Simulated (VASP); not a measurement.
# Si (P6_3/mmc) in VASP: a series of runs, part 3 of 3

VASP 6.6.1. Earlier steps stand in the parts before.

## Step 6: Relaxation of cell and atoms, LDA, target pressure 50 GPa, at which the enthalpy is minimised

This run uses another cell than the first one, of 15.18 Å³/atom, 0.848 times its volume.

File INCAR:

```
SYSTEM = Si
  PREC = Accurate
  ENCUT = 600
  EDIFF = 1E-6
  ISMEAR = 0
  SIGMA = 0.1
  LREAL = .False.
  LASPH = .True.
  NELM = 100
  ALGO = Normal
  ISIF = 3
  LWAVE = .False.
  LCHARG = .False.
  IBRION = 2
  NSW = 70
  EDIFFG = -0.008
  PSTRESS = 500.0
```

File KPOINTS:

```
regular mesh
0
Gamma
  12 12 8
  0 0 0
```

File POSCAR:

```
Si
1.0
    3.4786576070      0.0000000000      0.0000000000
   -1.7393288035      3.0126058587      0.0000000000
    0.0000000000      0.0000000000      5.7951430595
Si
4
Direct
    0.3333333333      0.6666666667      0.0642229330
    0.6666666667      0.3333333333      0.5642229330
    0.3333333333      0.6666666667      0.4357770670
    0.6666666667      0.3333333333      0.9357770670
```

Potentials or basis: VASP PAW LDA potentials, release 64 (Si).

Command:

```bash
> cat potpaw_LDA.64/Si/POTCAR > POTCAR
> mpirun -np 1 vasp_std > vasp.out
```

OUTCAR:

```text
SYSTEM = Si
   PREC = Accurate
   ENCUT = 600
   EDIFF = 1E-6
   ISMEAR = 0
   LREAL = .False.
   LASPH = .True.
   NELM = 100
   ISIF = 3
   IBRION = 2
   NSW = 70
   EDIFFG = -0.008
   PSTRESS = 500.0

 ion  position               nearest neighbor table
   1  0.333  0.667  0.064-   4 2.14   4 2.14   4 2.14   3 2.15
   2  0.667  0.333  0.564-   3 2.14   3 2.14   3 2.14   4 2.15
   3  0.333  0.667  0.436-   2 2.14   2 2.14   2 2.14   1 2.15
   4  0.667  0.333  0.936-   1 2.14   1 2.14   1 2.14   2 2.15

  LATTYP: Found a hexagonal cell.
 ALAT       =     3.4786576070
 C/A-ratio  =     1.6659136121

  Lattice vectors:

 A1 = (   3.4786576070,   0.0000000000,   0.0000000000)
 A2 = (  -1.7393288035,   3.0126058587,   0.0000000000)
 A3 = (   0.0000000000,   0.0000000000,   5.7951430595)

Analysis of symmetry for initial positions (statically):
=====================================================================
 Subroutine PRICEL returns:
 Original cell was already a primitive cell.

 Routine SETGRP: Setting up the symmetry group for a
 hexagonal supercell.

 Subroutine GETGRP returns: Found 24 space group operations
 (whereof 12 operations were pure point group operations)
 out of a pool of 24 trial point group operations.

The static configuration has the point symmetry D_3d.
 The point group associated with its full space group is D_6h.

[... 175 lines left out ...]
  Total       16.0452031     16.0452031     16.1948422      0.0000000      0.0000000     -0.0000000
  in kB      423.2896396    423.2896396    427.2372781      0.0000000      0.0000000     -0.0000000
  external PRESSURE =     -75.3944809 kB  Pullay stress =     500.0000000 kB
[... 27 lines left out ...]
--------------------------------------- Ionic step        2  -------------------------------------------

 number of electron      16.0000000 magnetization

 E-fermi :  10.3005     XC(G=0): -11.1226

 val. band max:       10.2646779822   @ k =   0.4167   0.0000   0.0000
 cond. band min:      10.3351130138   @ k =   0.4167   0.0000   0.1250
 fundamental gap:      0.0704350316
 Fermi energy:        10.3005360980

 k-point     1 :       0.0000    0.0000    0.0000
  band No.  band energies     occupation
      1      -4.6387      2.00000
      2      -1.2463      2.00000
      3       1.0433      2.00000
      4       8.8191      2.00000
      5       8.8191      2.00000
      6      10.0758      1.99852
      7      10.9957      0.00000
      8      10.9957      0.00000
      9      12.4487      0.00000
     10      12.4487      0.00000
     11      12.8965      0.00000
     12      13.0962      0.00000
[... 624 lines left out ...]
--------------------------------------- Ionic step        9  -------------------------------------------

 number of electron      16.0000000 magnetization

 Free energy of the ion-electron system (eV)
  ---------------------------------------------------
  ext. energy  EPLUGINS =         0.00000000
  ---------------------------------------------------
  free energy    TOTEN  =       -21.34160530 eV

  energy without entropy =      -21.34016026  energy(sigma->0) =      -21.34088278

 E-fermi :   9.5029     XC(G=0): -10.8168

 val. band max:        9.4453784845   @ k =   0.5000   0.0000   0.0000
 cond. band min:       9.5102727011   @ k =   0.5000   0.0000   0.1250
 fundamental gap:      0.0648942166
 Fermi energy:         9.5028560112

 k-point     1 :       0.0000    0.0000    0.0000
  band No.  band energies     occupation
      1      -4.9900      2.00000
      2      -1.9420      2.00000
      3       0.4557      2.00000
      4       8.0362      2.00000
      5       8.0362      2.00000
      6       8.8511      2.00000
      7       9.9966      0.00000
      8       9.9966      0.00000
      9      11.6073      0.00000
     10      11.6073      0.00000
     11      11.8134      0.00000
     12      11.8718      0.00000
[... 380 lines left out ...]
  energy  without entropy=      -21.3401602610  energy(sigma->0) =      -21.34088278

  enthalpy is  TOTEN    =        -2.9667735920 eV   P V=       18.3748317052

 reached required accuracy - stopping structural energy minimisation
```

OSZICAR:

```text
N       E                     dE             d eps       ncg     rms          rms(c)
DAV:   1     0.407223373193E+02    0.40722E+02   -0.71950E+03  2280   0.127E+03
DAV:   2    -0.201482245603E+02   -0.60871E+02   -0.56192E+02  3148   0.167E+02
DAV:   3    -0.228158588201E+02   -0.26676E+01   -0.26254E+01  2980   0.339E+01
[... 60 lines left out ...]
DAV:   4    -0.213417219486E+02    0.42270E-06   -0.52420E-05  2772   0.504E-02    0.101E-02
DAV:   5    -0.213417213957E+02    0.55285E-06   -0.11426E-06  1560   0.857E-03
   8 F= -.29667727E+01 E0= -.29660514E+01  d E =-.149490E-02
       N       E                     dE             d eps       ncg     rms          rms(c)
DAV:   1    -0.213416058468E+02    0.11610E-03   -0.20741E-05  2556   0.304E-02    0.403E-03
DAV:   2    -0.213416052971E+02    0.54966E-06   -0.11929E-06  1536   0.909E-03
   9 F= -.29667736E+01 E0= -.29660511E+01  d E =-.149579E-02
```

CONTCAR:

```text
Si
   1.00000000000000
     3.4211350028196814    0.0000000000000000   -0.0000000000000000
    -1.7105675014098407    2.9627898221314428    0.0000000000000000
     0.0000000000000000    0.0000000000000000    5.8088865106165892
  Si
     4
Direct
     0.3333333332999970    0.6666666667000030    0.0670174707288862
     0.6666666667000030    0.3333333332999970    0.5670174707288862
     0.3333333332999970    0.6666666667000030    0.4329825292711137
     0.6666666667000030    0.3333333332999970    0.9329825292711138

  0.00000000E+00  0.00000000E+00  0.00000000E+00
  0.00000000E+00  0.00000000E+00  0.00000000E+00
  0.00000000E+00  0.00000000E+00  0.00000000E+00
  0.00000000E+00  0.00000000E+00  0.00000000E+00
```

Wall time 6 min (1 thread of Intel Xeon Platinum 8259CL at 2.50GHz (Skylake/Cascade Lake), shared host); peak memory 0.19 GiB.

What came out:

```
Free energy                                            : -21.3416 eV
Relaxed volume                                         : 14.72 Å³/atom
Relaxed cell                                           : a = 3.421 Å, b = 3.421 Å, c = 5.809 Å, α = 90.00°, β = 90.00°, γ = 120.00°
Space group after relaxing (to 0.05 Å)                 : P6_3/mmc (No. 194)
Energy change on relaxing (the enthalpy is what falls) : +132.2 meV/atom
Ionic steps                                            : 9
Pressure after relaxing                                : 50.0 GPa
Largest force after relaxing                           : 0.007 eV/Å
Band gap on the k mesh                                 : zero (band 8 reaches 10.00 eV, above the bottom of band 9 at 8.98 eV)
```

Forces in eV/Å, atoms in the order of the input:
```
Si   0.000  0.000 -0.007
Si   0.000  0.000 -0.007
Si   0.000  0.000  0.007
Si   0.000  0.000  0.007
```

Step by step:
```tsv
step	energy change (eV)	largest force (eV/Å)	pressure (GPa)	volume (Å³)
1	0.0000	0.1053	42.46	60.73
2	2.1385	0.0775	72.82	54.67
3	0.4969	0.1142	49.82	59.00
4	0.5131	0.1143	50.06	58.95
5	0.5163	0.0288	50.03	58.93
6	0.5247	0.1290	50.00	58.90
7	0.5261	0.0743	49.98	58.89
8	0.5287	0.0089	49.95	58.88
9	0.5289	0.0071	49.95	58.88
```

Final structure:
```
Si
1.0
     3.42114    0.00000    0.00000
    -1.71057    2.96279    0.00000
     0.00000    0.00000    5.80889
Si
4
Cartesian
  0.0000 1.9752 0.3893
  1.7106 0.9876 3.2937
  0.0000 1.9752 2.5151
  1.7106 0.9876 5.4196
```

Levels at points of the mesh, in eV from the Fermi level:
| k point | band 4 | band 5 | band 6 | band 7 | band 8 | band 9 | band 10 | band 11 | band 12 |
| --- | --- | --- | --- | --- | --- | --- | --- | --- | --- |
| (0.00, 0.00, 0.00) | -1.47 | -1.47 | -0.65 | 0.49 | 0.49 | 2.10 | 2.10 | 2.31 | 2.37 |
| (0.50, 0.00, 0.00) | -6.83 | -6.08 | -4.20 | -3.61 | -1.48 | -0.06 | 2.48 | 2.72 | 2.89 |
| (0.00, 0.00, 0.50) | -5.22 | -0.73 | -0.73 | -0.73 | -0.73 | 2.97 | 2.97 | 3.19 | 3.19 |
| (0.50, 0.00, 0.50) | -8.60 | -3.08 | -3.08 | -2.82 | -2.82 | 0.90 | 0.90 | 1.05 | 1.05 |

Caveat: the cell is relaxed towards a set pressure, so the enthalpy falls and the energy may rise.

## Step 7: The runs side by side

| task | cell | k mesh | cutoff (eV) | smearing | gap on the mesh (eV) | pressure (GPa) | largest force (eV/Å) |
| --- | --- | --- | --- | --- | --- | --- | --- |
| relaxation of shape and atoms at fixed volume | relaxed from a = 3.682, b = 3.682, c = 6.103 Å, angles 90.0, 90.0, 120.0°, 4 atoms | 12 × 12 × 6 | 600 | gaussian 0.02 eV | 0.05 | 11.2 | - |
| single point | a = 3.802, b = 6.289, c = 6.585 Å, 8 atoms | 12 × 8 × 8 | 520 | gaussian 0.01 eV | 0.27 | 0.1 | - |
| relaxation of cell and atoms | relaxed to 12 GPa from a = 3.671, b = 3.671, c = 6.083 Å, angles 90.0, 90.0, 120.0°, 4 atoms | 12 × 12 × 6 | 600 | gaussian 0.01 eV | 0.03 | 12.0 | - |
| relaxation of cell and atoms | relaxed to 4 GPa from a = 3.753, b = 3.753, c = 6.209 Å, angles 90.0, 90.0, 120.0°, 4 atoms | 12 × 12 × 6 | 600 | gaussian 0.01 eV | 0.18 | 4.0 | 0.01 |
| relaxation of cell and atoms | relaxed to 50 GPa from a = 3.479, b = 3.479, c = 5.795 Å, angles 90.0, 90.0, 120.0°, 4 atoms | 12 × 12 × 8 | 600 | gaussian 0.1 eV | none | 50.0 | 0.01 |

Alike in all rows: level LDA; potentials or basis VASP PAW LDA potentials, release 64 (Si); no spin polarisation.

Caveats: the cell is relaxed towards a set pressure, so the enthalpy falls and the energy may rise (some runs).

Absolute energies hang on the potentials; compare differences alone.
